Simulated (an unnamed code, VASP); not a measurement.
# Cross-check of EuO between VASP and the unnamed code, part 2 of 2

One calculation is typed for both programs; each brings its own data sets and cutoff. How far apart do they land?  The cell comes out of the VASP series on this material, whose earlier steps may have relaxed, scaled or displaced it; both programs get it as it stands.

VASP 6.6.1 and the unnamed code.

So far: Set-up; the unnamed code: relaxation of cell and atoms, PBE.

## 3. VASP: relaxation of cell and atoms, PBE

Level of this step: PBE, spin-polarised from a ferromagnetic start (one magnetic atom a cell); plane waves and PAW (Eu, O) (VASP).

The same cell, functional, mesh and smearing now go to VASP, with its own data sets and cutoff.

Lines of VASP's logs that name or quote its potential files are left out.

INCAR

```
SYSTEM = EuO
PREC = Accurate
ENCUT = 520
EDIFF = 1E-06
NELM = 150
ISMEAR = 0
SIGMA = 0.05
LREAL = .FALSE.
ALGO = Normal
GGA = PE
NBANDS = 23
ISPIN = 2
MAGMOM = 7 0
LASPH = .TRUE.
LMAXMIX = 6
AMIX = 0.2
BMIX = 1E-04
AMIX_MAG = 0.8
BMIX_MAG = 1E-04
LORBIT = 11
LWAVE = .FALSE.
LCHARG = .FALSE.
KPAR = 4
IBRION = 2
NSW = 50
ISIF = 3
EDIFFG = -0.006
```

POSCAR

```
EuO
1.0
    0.0000000000      2.5285058288      2.5285058288
    2.5285058288      0.0000000000      2.5285058288
    2.5285058288      2.5285058288      0.0000000000
Eu O
1 1
Direct
    0.0000000000      0.0000000000      0.0000000000
    0.5000000000      0.5000000000      0.5000000000
```

KPOINTS

```
Automatic mesh
0
Gamma
12 12 12
0 0 0
```

The projector-augmented-wave data sets are Eu and O (PBE family, release 64).

Launch:

```sh
mpirun -np 4 vasp_std
```

Numbers of over 12 decimals in the logs are rounded to 6 here.

The program printed:

```text
[banner, memory and clock lines left out]
running    4 mpi-ranks, on    1 nodes
 distrk:  each k-point on    1 cores,    4 groups
 distr:  one band on    1 cores,    1 groups

 POSCAR found type information on POSCAR EuO
 POSCAR found :  2 types and       2 ions
 LDA part: xc-table for (Slater+PW92), standard interpolation
 POSCAR, INCAR and KPOINTS ok, starting setup
 FFT: planning ... GRIDC
 FFT: planning ... GRID_SOFT
 FFT: planning ... GRID
 WAVECAR not read
 entering main loop
       N       E                     dE             d eps       ncg     rms          rms(c)
DAV:   1     0.139554035525E+03    0.13955E+03   -0.89052E+03  9471   0.475E+03
DAV:   2    -0.398362538657E+01   -0.14354E+03   -0.12500E+03  9181   0.410E+02
DAV:   3    -0.189813907456E+02   -0.14998E+02   -0.14587E+02  9231   0.103E+02
DAV:   4    -0.209811704885E+02   -0.19998E+01   -0.19712E+01 12534   0.228E+01
DAV:   5    -0.210284767569E+02   -0.47306E-01   -0.47283E-01  9889   0.521E+00    0.310E+01
DAV:   6    -0.221856591487E+02   -0.11572E+01   -0.42663E+00 10461   0.341E+01    0.228E+01
DAV:   7    -0.220798684542E+02    0.10579E+00   -0.11089E+00  9933   0.135E+01    0.174E+01
DAV:   8    -0.220545418347E+02    0.25327E-01   -0.17338E-01 11166   0.567E+00    0.133E+01
DAV:   9    -0.220585793239E+02   -0.40375E-02   -0.17480E-01 10215   0.836E+00    0.591E+00
DAV:  10    -0.220385434524E+02    0.20036E-01   -0.14933E-01  9771   0.752E+00    0.828E-01
DAV:  11    -0.220396641665E+02   -0.11207E-02   -0.75718E-03  9869   0.712E-01    0.424E-01
DAV:  12    -0.220395888364E+02    0.75330E-04   -0.63546E-04 12392   0.286E-01    0.448E-01
DAV:  13    -0.220395898648E+02   -0.10283E-05   -0.21531E-05 10841   0.300E-02    0.435E-01
DAV:  14    -0.220395503934E+02    0.39471E-04   -0.11134E-05  8748   0.514E-02    0.383E-01
DAV:  15    -0.220393971301E+02    0.15326E-03   -0.23929E-04  9106   0.214E-01    0.228E-01
DAV:  16    -0.220393868847E+02    0.10245E-04   -0.52304E-05 10761   0.863E-02    0.994E-02
DAV:  17    -0.220393871477E+02   -0.26300E-06   -0.69328E-07  6133   0.532E-03
   1 F= -.22039387E+02 E0= -.22038604E+02  d E =-.220394E+02  mag=     6.9540
 curvature:   0.00 expect dE= 0.000E+00 dE for cont linesearch  0.000E+00
 trial: gam= 0.00000 g(F)=  0.154E-60 g(S)=  0.206E-03 ort = 0.000E+00 (trialstep = 0.100E+01)
 search vector abs. value=  0.206E-03
 bond charge predicted
       N       E                     dE             d eps       ncg     rms          rms(c)
DAV:   1    -0.220508516634E+02   -0.11465E-01   -0.85663E-02  9706   0.353E+00    0.156E+00
DAV:   2    -0.220389223825E+02    0.11929E-01   -0.69833E-02  8626   0.461E+00    0.758E-01
DAV:   3    -0.220393679086E+02   -0.44553E-03   -0.15668E-03 11295   0.639E-01    0.309E-01
DAV:   4    -0.220393698027E+02   -0.18942E-05   -0.54020E-04 11982   0.270E-01    0.116E-01
DAV:   5    -0.220392822676E+02    0.87535E-04   -0.11068E-04 12368   0.737E-02    0.106E-01
DAV:   6    -0.220392533391E+02    0.28929E-04   -0.34711E-05 11444   0.414E-02    0.960E-02
DAV:   7    -0.220392465027E+02    0.68363E-05   -0.14324E-05 12146   0.208E-02    0.847E-02
DAV:   8    -0.220392495924E+02   -0.30896E-05   -0.42138E-05 12394   0.403E-02    0.545E-02
DAV:   9    -0.220392519992E+02   -0.24068E-05   -0.40945E-06  9916   0.315E-02    0.137E-02
DAV:  10    -0.220392523971E+02   -0.39794E-06   -0.12411E-06  7936   0.758E-03
   2 F= -.22039252E+02 E0= -.22038480E+02  d E =0.134751E-03  mag=     6.9557
 trial-energy change:    0.000135  1 .order    0.000064   -0.000206    0.000334
 step:   0.2386(harm=  0.3812)  dis= 0.00000  next Energy=   -22.039411 (dE=-0.236E-04)
 bond charge predicted
       N       E                     dE             d eps       ncg     rms          rms(c)
DAV:   1    -0.220471725162E+02   -0.79205E-02   -0.50200E-02  9760   0.266E+00    0.146E+00
DAV:   2    -0.220398876497E+02    0.72849E-02   -0.68697E-02  7962   0.447E+00    0.902E-01
DAV:   3    -0.220395184867E+02    0.36916E-03   -0.33624E-03  8969   0.117E+00    0.246E-01
DAV:   4    -0.220394742600E+02    0.44227E-04   -0.10594E-03 10418   0.548E-01    0.113E-01
DAV:   5    -0.220394297379E+02    0.44522E-04   -0.14894E-04 11725   0.961E-02    0.116E-01
DAV:   6    -0.220394268276E+02    0.29103E-05   -0.24347E-06  8393   0.113E-02    0.102E-01
DAV:   7    -0.220393878214E+02    0.39006E-04   -0.42822E-05 11510   0.468E-02    0.822E-02
DAV:   8    -0.220393795838E+02    0.82376E-05   -0.14002E-05 11757   0.240E-02    0.908E-02
DAV:   9    -0.220393791867E+02    0.39713E-06   -0.19807E-05 11389   0.332E-02    0.850E-02
DAV:  10    -0.220393812435E+02   -0.20569E-05   -0.37387E-06  9653   0.211E-02    0.275E-02
DAV:  11    -0.220393815043E+02   -0.26084E-06   -0.11821E-06  5873   0.899E-03
   3 F= -.22039382E+02 E0= -.22038602E+02  d E =0.564335E-05  mag=     6.9543
 curvature:  -0.18 expect dE=-0.458E-06 dE for cont linesearch -0.458E-06
 trial: gam= 0.00000 g(F)=  0.244E-60 g(S)=  0.254E-05 ort =-0.228E-04 (trialstep = 0.848E+00)
 search vector abs. value=  0.254E-05
 reached required accuracy - stopping structural energy minimisation
```

Parts of OUTCAR (step 3):

```text
ion  position               nearest neighbor table
   1  0.000  0.000  0.000-   2 2.53   2 2.53   2 2.53   2 2.53   2 2.53   2 2.53
   2  0.500  0.500  0.500-   1 2.53   1 2.53   1 2.53   1 2.53   1 2.53   1 2.53

  LATTYP: Found a face centered cubic cell.
 ALAT       =     5.0570116576

 Subroutine GETGRP returns: Found 48 space group operations
 (whereof 48 operations were pure point group operations)

The static configuration has the point symmetry O_h .

 Found     72 irreducible k-points:

   k-points           NKPTS =     72   k-points in BZ     NKDIM =     72   number of bands    NBANDS=     23

   dimension x,y,z NGX =    28 NGY =   28 NGZ =   28
   dimension x,y,z NGXF=    56 NGYF=   56 NGZF=   56

   ENCUT  =  520.0 eV  38.22 Ry    6.18 a.u.   6.65  6.65  6.65*2*pi/ulx,y,z

   NELECT =      23.0000    total number of electrons

 k-points in reciprocal lattice and weights: Automatic mesh
   0.00000000  0.00000000  0.00000000       0.001
   0.08333333  0.00000000  0.00000000       0.005
   0.16666667  0.00000000  0.00000000       0.005
   0.25000000  0.00000000  0.00000000       0.005
   0.33333333  0.00000000  0.00000000       0.005
   0.41666667  0.00000000  0.00000000       0.005
   0.50000000  0.00000000  0.00000000       0.002
   0.08333333  0.08333333  0.00000000       0.003
   0.16666667  0.08333333  0.00000000       0.014
[...]
-0.33333333  0.50000000  0.16666667       0.007
  -0.25000000  0.50000000  0.25000000       0.003

 average (electrostatic) potential at core
       1 -37.9510       2 -71.2408

 E-fermi :   5.0281

 spin component 1
 k-point     1 :       0.0000    0.0000    0.0000
  band No.  band energies     occupation
    ...
      9       4.3297      1.00000
     10       4.7797      1.00000
     11       4.7797      1.00000
     12       4.7797      1.00000
     13       4.8329      1.00000
     14       5.1147      0.00718
     15       5.1147      0.00718
     16       5.1147      0.00718
     17       6.6262      0.00000
     18       6.6262      0.00000
    ...

 k-point     2 :       0.0833    0.0000    0.0000
  band No.  band energies     occupation
    ...
      9       4.3181      1.00000
     10       4.7473      1.00000
     11       4.7473      1.00000
     12       4.7803      1.00000
     13       4.9637      0.96575
     14       5.0609      0.17678
     15       5.0609      0.17678
     16       5.2916      0.00000
     17       6.6572      0.00000
     18       6.8060      0.00000
    ...

 k-point     3 :       0.1667    0.0000    0.0000
  band No.  band energies     occupation
    ...
     11       4.6766      1.00000
     12       4.7820      1.00000
     13       4.8863      0.99997
     14       4.9518      0.98462
     15       4.9518      0.98462
     16       6.1669      0.00000
     17       6.7476      0.00000
     18       7.2885      0.00000
     19       7.2885      0.00000
     20       9.8496      0.00000
    ...

 k-point     4 :       0.2500    0.0000    0.0000
  band No.  band energies     occupation
    ...
     11       4.6061      1.00000
     12       4.7843      1.00000
     13       4.8071      1.00000
     14       4.8538      1.00000
     15       4.8538      1.00000
     16       6.8850      0.00000
     17       7.3506      0.00000
     18       7.9660      0.00000
     19       7.9660      0.00000
     20      10.7158      0.00000
    ...

 k-point     5 :       0.3333    0.0000    0.0000
  band No.  band energies     occupation
    ...
     11       4.5532      1.00000
     12       4.7658      1.00000
     13       4.7866      1.00000
     14       4.7880      1.00000
     15       4.7880      1.00000
     16       7.0781      0.00000
     17       8.5865      0.00000
     18       8.7022      0.00000
     19       8.7022      0.00000
     20      11.6732      0.00000
    ...

 k-point     6 :       0.4167    0.0000    0.0000
  band No.  band energies     occupation
    ...
     11       4.5218      1.00000
     12       4.7522      1.00000
     13       4.7522      1.00000
     14       4.7533      1.00000
     15       4.7883      1.00000
     16       7.2633      0.00000
     17       9.2977      0.00000
     18       9.2977      0.00000
     19       9.6217      0.00000
     20      12.5705      0.00000
    ...

  Total       -0.0059195     -0.0059195     -0.0059195     -0.0000000      0.0000000     -0.0000000
  in kB       -0.2930713     -0.2930713     -0.2930713     -0.0000000      0.0000000     -0.0000000
  external PRESSURE =      -0.2930713 kB  Pullay stress =       0.0000000 kB

  energy-cutoff  :      520.00
  volume of cell :       32.36
      direct lattice vectors                 reciprocal lattice vectors
    -0.000000000  2.529281815  2.529281815    -0.197684575  0.197684575  0.197684575
     2.529281815  0.000000000  2.529281815     0.197684575 -0.197684575  0.197684575
     2.529281815  2.529281815  0.000000000     0.197684575  0.197684575 -0.197684575

 POSITION                                       TOTAL-FORCE (eV/Angst)
 -----------------------------------------------------------------------------------
     -0.00000      0.00000      0.00000         0.000000      0.000000      0.000000
      2.52928      2.52928      2.52928         0.000000     -0.000000     -0.000000
 -----------------------------------------------------------------------------------
    total drift:                                0.000000      0.000000      0.000000

  FREE ENERGIE OF THE ION-ELECTRON SYSTEM (eV)
  ---------------------------------------------------
  free  energy   TOTEN  =       -22.0393815043 eV

  energy  without entropy=      -22.0378220638  energy(sigma->0) =      -22.03860178

 reached required accuracy - stopping structural energy minimisation

 total charge
# of ion       s       p       d       f       tot
--------------------------------------------------
    1        2.033   5.769   0.429   6.601  14.831
    2        1.556   3.410   0.000   0.000   4.966
--------------------------------------------------
tot          3.589   9.179   0.429   6.601  19.797

 magnetization (x)
# of ion       s       p       d       f       tot
--------------------------------------------------
    1       -0.012  -0.105   0.152   6.542   6.577
    2       -0.004  -0.093   0.000   0.000  -0.097
--------------------------------------------------
tot         -0.016  -0.198   0.152   6.542   6.480

[... 6 further parts left out ...]
```

CONTCAR:

```
EuO
   1.00000000000000
    -0.0000000000000000    2.5292818149237366    2.5292818149237366
     2.5292818149237366    0.0000000000000000    2.5292818149237366
     2.5292818149237366    2.5292818149237366    0.0000000000000000
  Eu              O
     1     1
Direct
     0.0000000000000000    0.0000000000000000    0.0000000000000000
     0.5000000000000000    0.5000000000000000    0.5000000000000000
```

The cell holds one magnetic atom, so no antiferromagnetic order fits into it. Without U or exact exchange the f electrons of Eu come out too delocalised, which can shrink the cell and pin f bands at the Fermi level. Oxides and halides of Eu are often magnetic insulators, and a metal at this level, without U or exact exchange, may be an artefact.

## 4. Side by side

Known differences besides the PAW data sets themselves: both relaxations stop at a tolerance, which leaves soft axes loose, and VASP keeps its plane-wave basis; the cutoff is 420 eV in the unnamed code and 520 eV in VASP; the unnamed code adds a Pulay correction to the stress that steers its cell, VASP none; site moments are counted in spheres of each program's own size. Total energies have different zeros and are not compared.

Compared:

```csv
quantity,unnamed code,VASP,difference
volume (Å³),32.43,32.36,+0.22 %
"edge a after relaxation, in the typed setting (Å)",3.579,3.577,+0.07 %
total moment (μB),6.96,6.95,+0.01
moment on Eu1 (μB),6.58,6.58,+0.01
moment on O2 (μB),-0.08,-0.10,+0.02
```

The walks stopped with 0.01 GPa left in the unnamed code and -0.03 GPa in VASP; each walk ends within a tolerance, so the volume difference is uncertain by about these residues over the bulk modulus, most in soft cells.

## 5. VASP: relaxation of cell and atoms, PBEsol, DFT+U

The relaxed volume is the usual yardstick between codes: its relative difference is about their pressure difference at one cell divided by the bulk modulus. The cell compared in this pair holds 32.62 Å³, against 32.33 Å³ for the pair before.

INCAR, as its differences from that of step 3:

```diff
@@ -9,3 +9,3 @@
 ALGO = Normal
-GGA = PE
+GGA = PS
 NBANDS = 23
@@ -13,2 +13,8 @@
 MAGMOM = 7 0
+LDAU = .TRUE.
+LDAUTYPE = 2
+LDAUL = 3 -1
+LDAUU = 6 0
+LDAUJ = 0 0
+LDAUPRINT = 1
 LASPH = .TRUE.
```

POSCAR

```
EuO
1.0
    0.0000000000      2.5359880752      2.5359880752
    2.5359880752      0.0000000000      2.5359880752
    2.5359880752      2.5359880752      0.0000000000
Eu O
1 1
Direct
    0.0000000000      0.0000000000      0.0000000000
    0.5000000000      0.5000000000      0.5000000000
```

KPOINTS is that of step 3.

Launch:

```sh
mpirun -np 4 vasp_std
```

The program printed:

```text
[banner, memory and clock lines left out]
running    4 mpi-ranks, on    1 nodes
[...]
|                                                                             |
|               ----> ADVICE to this user running VASP <----                  |
|                                                                             |
|     You enforced a specific xc type in the INCAR file but a different       |
|     [... a line on the potential file left out ...]
|     I HOPE YOU KNOW WHAT YOU ARE DOING!                                     |
|                                                                             |

 LDA part: xc-table for (Slater+PW92), standard interpolation
 POSCAR, INCAR and KPOINTS ok, starting setup
[...]
entering main loop
       N       E                     dE             d eps       ncg     rms          rms(c)
DAV:   1     0.150192433902E+03    0.15019E+03   -0.88429E+03  9378   0.481E+03
DAV:   2     0.889849747293E+00   -0.14930E+03   -0.12972E+03  9247   0.444E+02
DAV:   3    -0.147532765671E+02   -0.15643E+02   -0.15306E+02  9266   0.107E+02
DAV:   4    -0.169533053116E+02   -0.22000E+01   -0.21808E+01 12667   0.231E+01
[...]
DAV:  15    -0.217649534808E+02    0.12803E-04   -0.10780E-05  9768   0.443E-02    0.133E-01
DAV:  16    -0.217649506622E+02    0.28185E-05   -0.39382E-06 10167   0.306E-02    0.547E-02
DAV:  17    -0.217649506317E+02    0.30490E-07   -0.17479E-06  7022   0.179E-02
   1 F= -.21764951E+02 E0= -.21764851E+02  d E =-.217650E+02  mag=     7.0000
[...]
reached required accuracy - stopping structural energy minimisation
```

Parts of OUTCAR (step 5):

```text
  Total       -0.0103185     -0.0103185     -0.0103185      0.0000000     -0.0000000      0.0000000
  in kB       -0.5068214     -0.5068214     -0.5068214      0.0000000     -0.0000000      0.0000000
  external PRESSURE =      -0.5068214 kB  Pullay stress =       0.0000000 kB

 POSITION                                       TOTAL-FORCE (eV/Angst)
 -----------------------------------------------------------------------------------
      0.00000      0.00000      0.00000         0.000000      0.000000      0.000000
      2.53599      2.53599      2.53599         0.000000      0.000000     -0.000000
 -----------------------------------------------------------------------------------
    total drift:                                0.000000      0.000000      0.000000

  FREE ENERGIE OF THE ION-ELECTRON SYSTEM (eV)
  ---------------------------------------------------
  free  energy   TOTEN  =       -21.7649506317 eV

  energy  without entropy=      -21.7647506684  energy(sigma->0) =      -21.76485065

 magnetization (x)
# of ion       s       p       d       f       tot
--------------------------------------------------
    1       -0.011  -0.099   0.085   6.754   6.728
    2       -0.006  -0.099   0.000   0.000  -0.105
--------------------------------------------------
tot         -0.017  -0.198   0.085   6.754   6.624

[... 2 parts as in an earlier step ...]

[... 2 further parts left out ...]
[key lines of the parts left out:]
E-fermi :   3.7931
```

## 6. The unnamed code: relaxation of cell and atoms, PBEsol, DFT+U

The same cell, functional, mesh and smearing now go to the unnamed code, which takes its cutoff from its data sets.

The cell comes out of the VASP series on this material, whose earlier steps may have relaxed, scaled or displaced it; both programs get it as it stands.

input.yaml

```yaml
crystal:
  lattice:
    - [0.0, 2.5359880752, 2.5359880752]
    - [2.5359880752, 0.0, 2.5359880752]
    - [2.5359880752, 2.5359880752, 0.0]
  atoms:
    - { symbol: Eu, position: [0.0, 0.0, 0.0], spin: 7.0 }
    - { symbol: O, position: [0.5, 0.5, 0.5] }
hamiltonian:
  xc: pbesol
  pseudopotentials: { kind: paw }
  hubbard: { sites: [{ species: Eu, l: f, u_eff: 6.0 }] }
magnetization:
  spin_polarized: true
kpoints:
  mp_grid: { grid: [12, 12, 12] }
scf:
  occupations: { method: gaussian, width: 0.05 }
relax:
  f_tol: 0.01
  max_steps: 60
  cell: { stress_tol: 0.05 }
output:
  forces: true
  stress: true
```

Launch:

```sh
dft run input.yaml --threads 4 --pin off --max-ram 9216MiB --backend cpu --events-out ev --progress --plain --runs-dir out
```

The program printed:

```text
Eu: projections on atomic orbitals take those of the free atom [Kr 4d10] 4f7 5s2 5p6 5d0 6s2, of charge +0.00 (hamiltonian.pseudopotentials.projection_atoms); the dataset's partial waves leave at most 1.0e-3 of an orbital's norm unspanned inside its sphere
[...]
-0.000000      -0.000000       0.022065
  P = ⅓ Tr σ = 0.0221 GPa (0.221 kbar)
--- Relaxed structure (3 steps of the walk, 3 accepted, 1 SCFs on fresh bases) ---
[...]
cell:  # Å, volume = 32.8397 Å³
    - [0, 2.541694, 2.541694]
    - [2.541694, 0, 2.541694]
    - [2.541694, 2.541694, 0]
  atoms:
    - { symbol: Eu, position: [0, 0, 0] }
    - { symbol: O, position: [0.500000, 0.500000, 0.500000] }
[key lines of the parts left out:]
SCF converged after 7 iterations
Magnetization: 7.0000 μB (15.0000 up, 8.0000 down)
Free energy (F): -9227.998957 eV
Fermi energy:    13.146187 eV
```

Run time: 9.7 s. Hardware: 4 threads of Arm Neoverse V1, shared host; peak memory 0.48 GiB.

## 7. Differences

What differs besides the data sets and the points named for the pairs above, as far as they apply: U acts on the PAW sphere in VASP and on atomic orbitals in the unnamed code, so only states and trends compare; the unnamed code makes its cores anew for this functional, VASP keeps those of its PBE data sets. Total energies have different zeros and are not compared.

Compared:

```csv
quantity,unnamed code,VASP,difference
volume (Å³),32.84,32.62,+0.68 %
"edge a after relaxation, in the typed setting (Å)",3.595,3.586,+0.23 %
total moment (μB),7.00,7.00,0.00
moment on Eu1 (μB),6.73,6.73,0.00
moment on O2 (μB),-0.09,-0.10,+0.01
```

The walks stopped with 0.02 GPa left in the unnamed code and -0.05 GPa in VASP; each walk ends within a tolerance, so the volume difference is uncertain by about these residues over the bulk modulus, most in soft cells.

## 8. Summary of results

| Quantity | Value |
| --- | --- |
| difference in volume (relaxation of cell and atoms, PBE) | 0.22 % |
| difference in moment on O2 (relaxation of cell and atoms, PBEsol, DFT+U) | 0.014 μB |
| difference in volume (relaxation of cell and atoms, PBEsol, DFT+U) | +0.7 % |

In words: The difference in volume is 0.22 % (relaxation of cell and atoms, PBE), within the 1.2 % picked in this series as the mark of a large difference, as far as the stopping tolerances let one tell. Among the rows given in per cent, the largest difference of the relaxation of cell and atoms, PBEsol, DFT+U pair is in volume, +0.7 %. How closely two codes agree says nothing of how well the functional describes the real material.

[Lines on the potential files, build, host, timing and source positions are cut from VASP's logs without a mark.]

[Logs are printed without paths, hosts, clocks, repeated set-up lines and the standing remarks that a program may print on its own settings, such as how far it seeks lower states.]

[Hosts, paths, dates, database ids (printed as entryN), source tags and the programs' standing remarks are cut or masked in the printed files.]
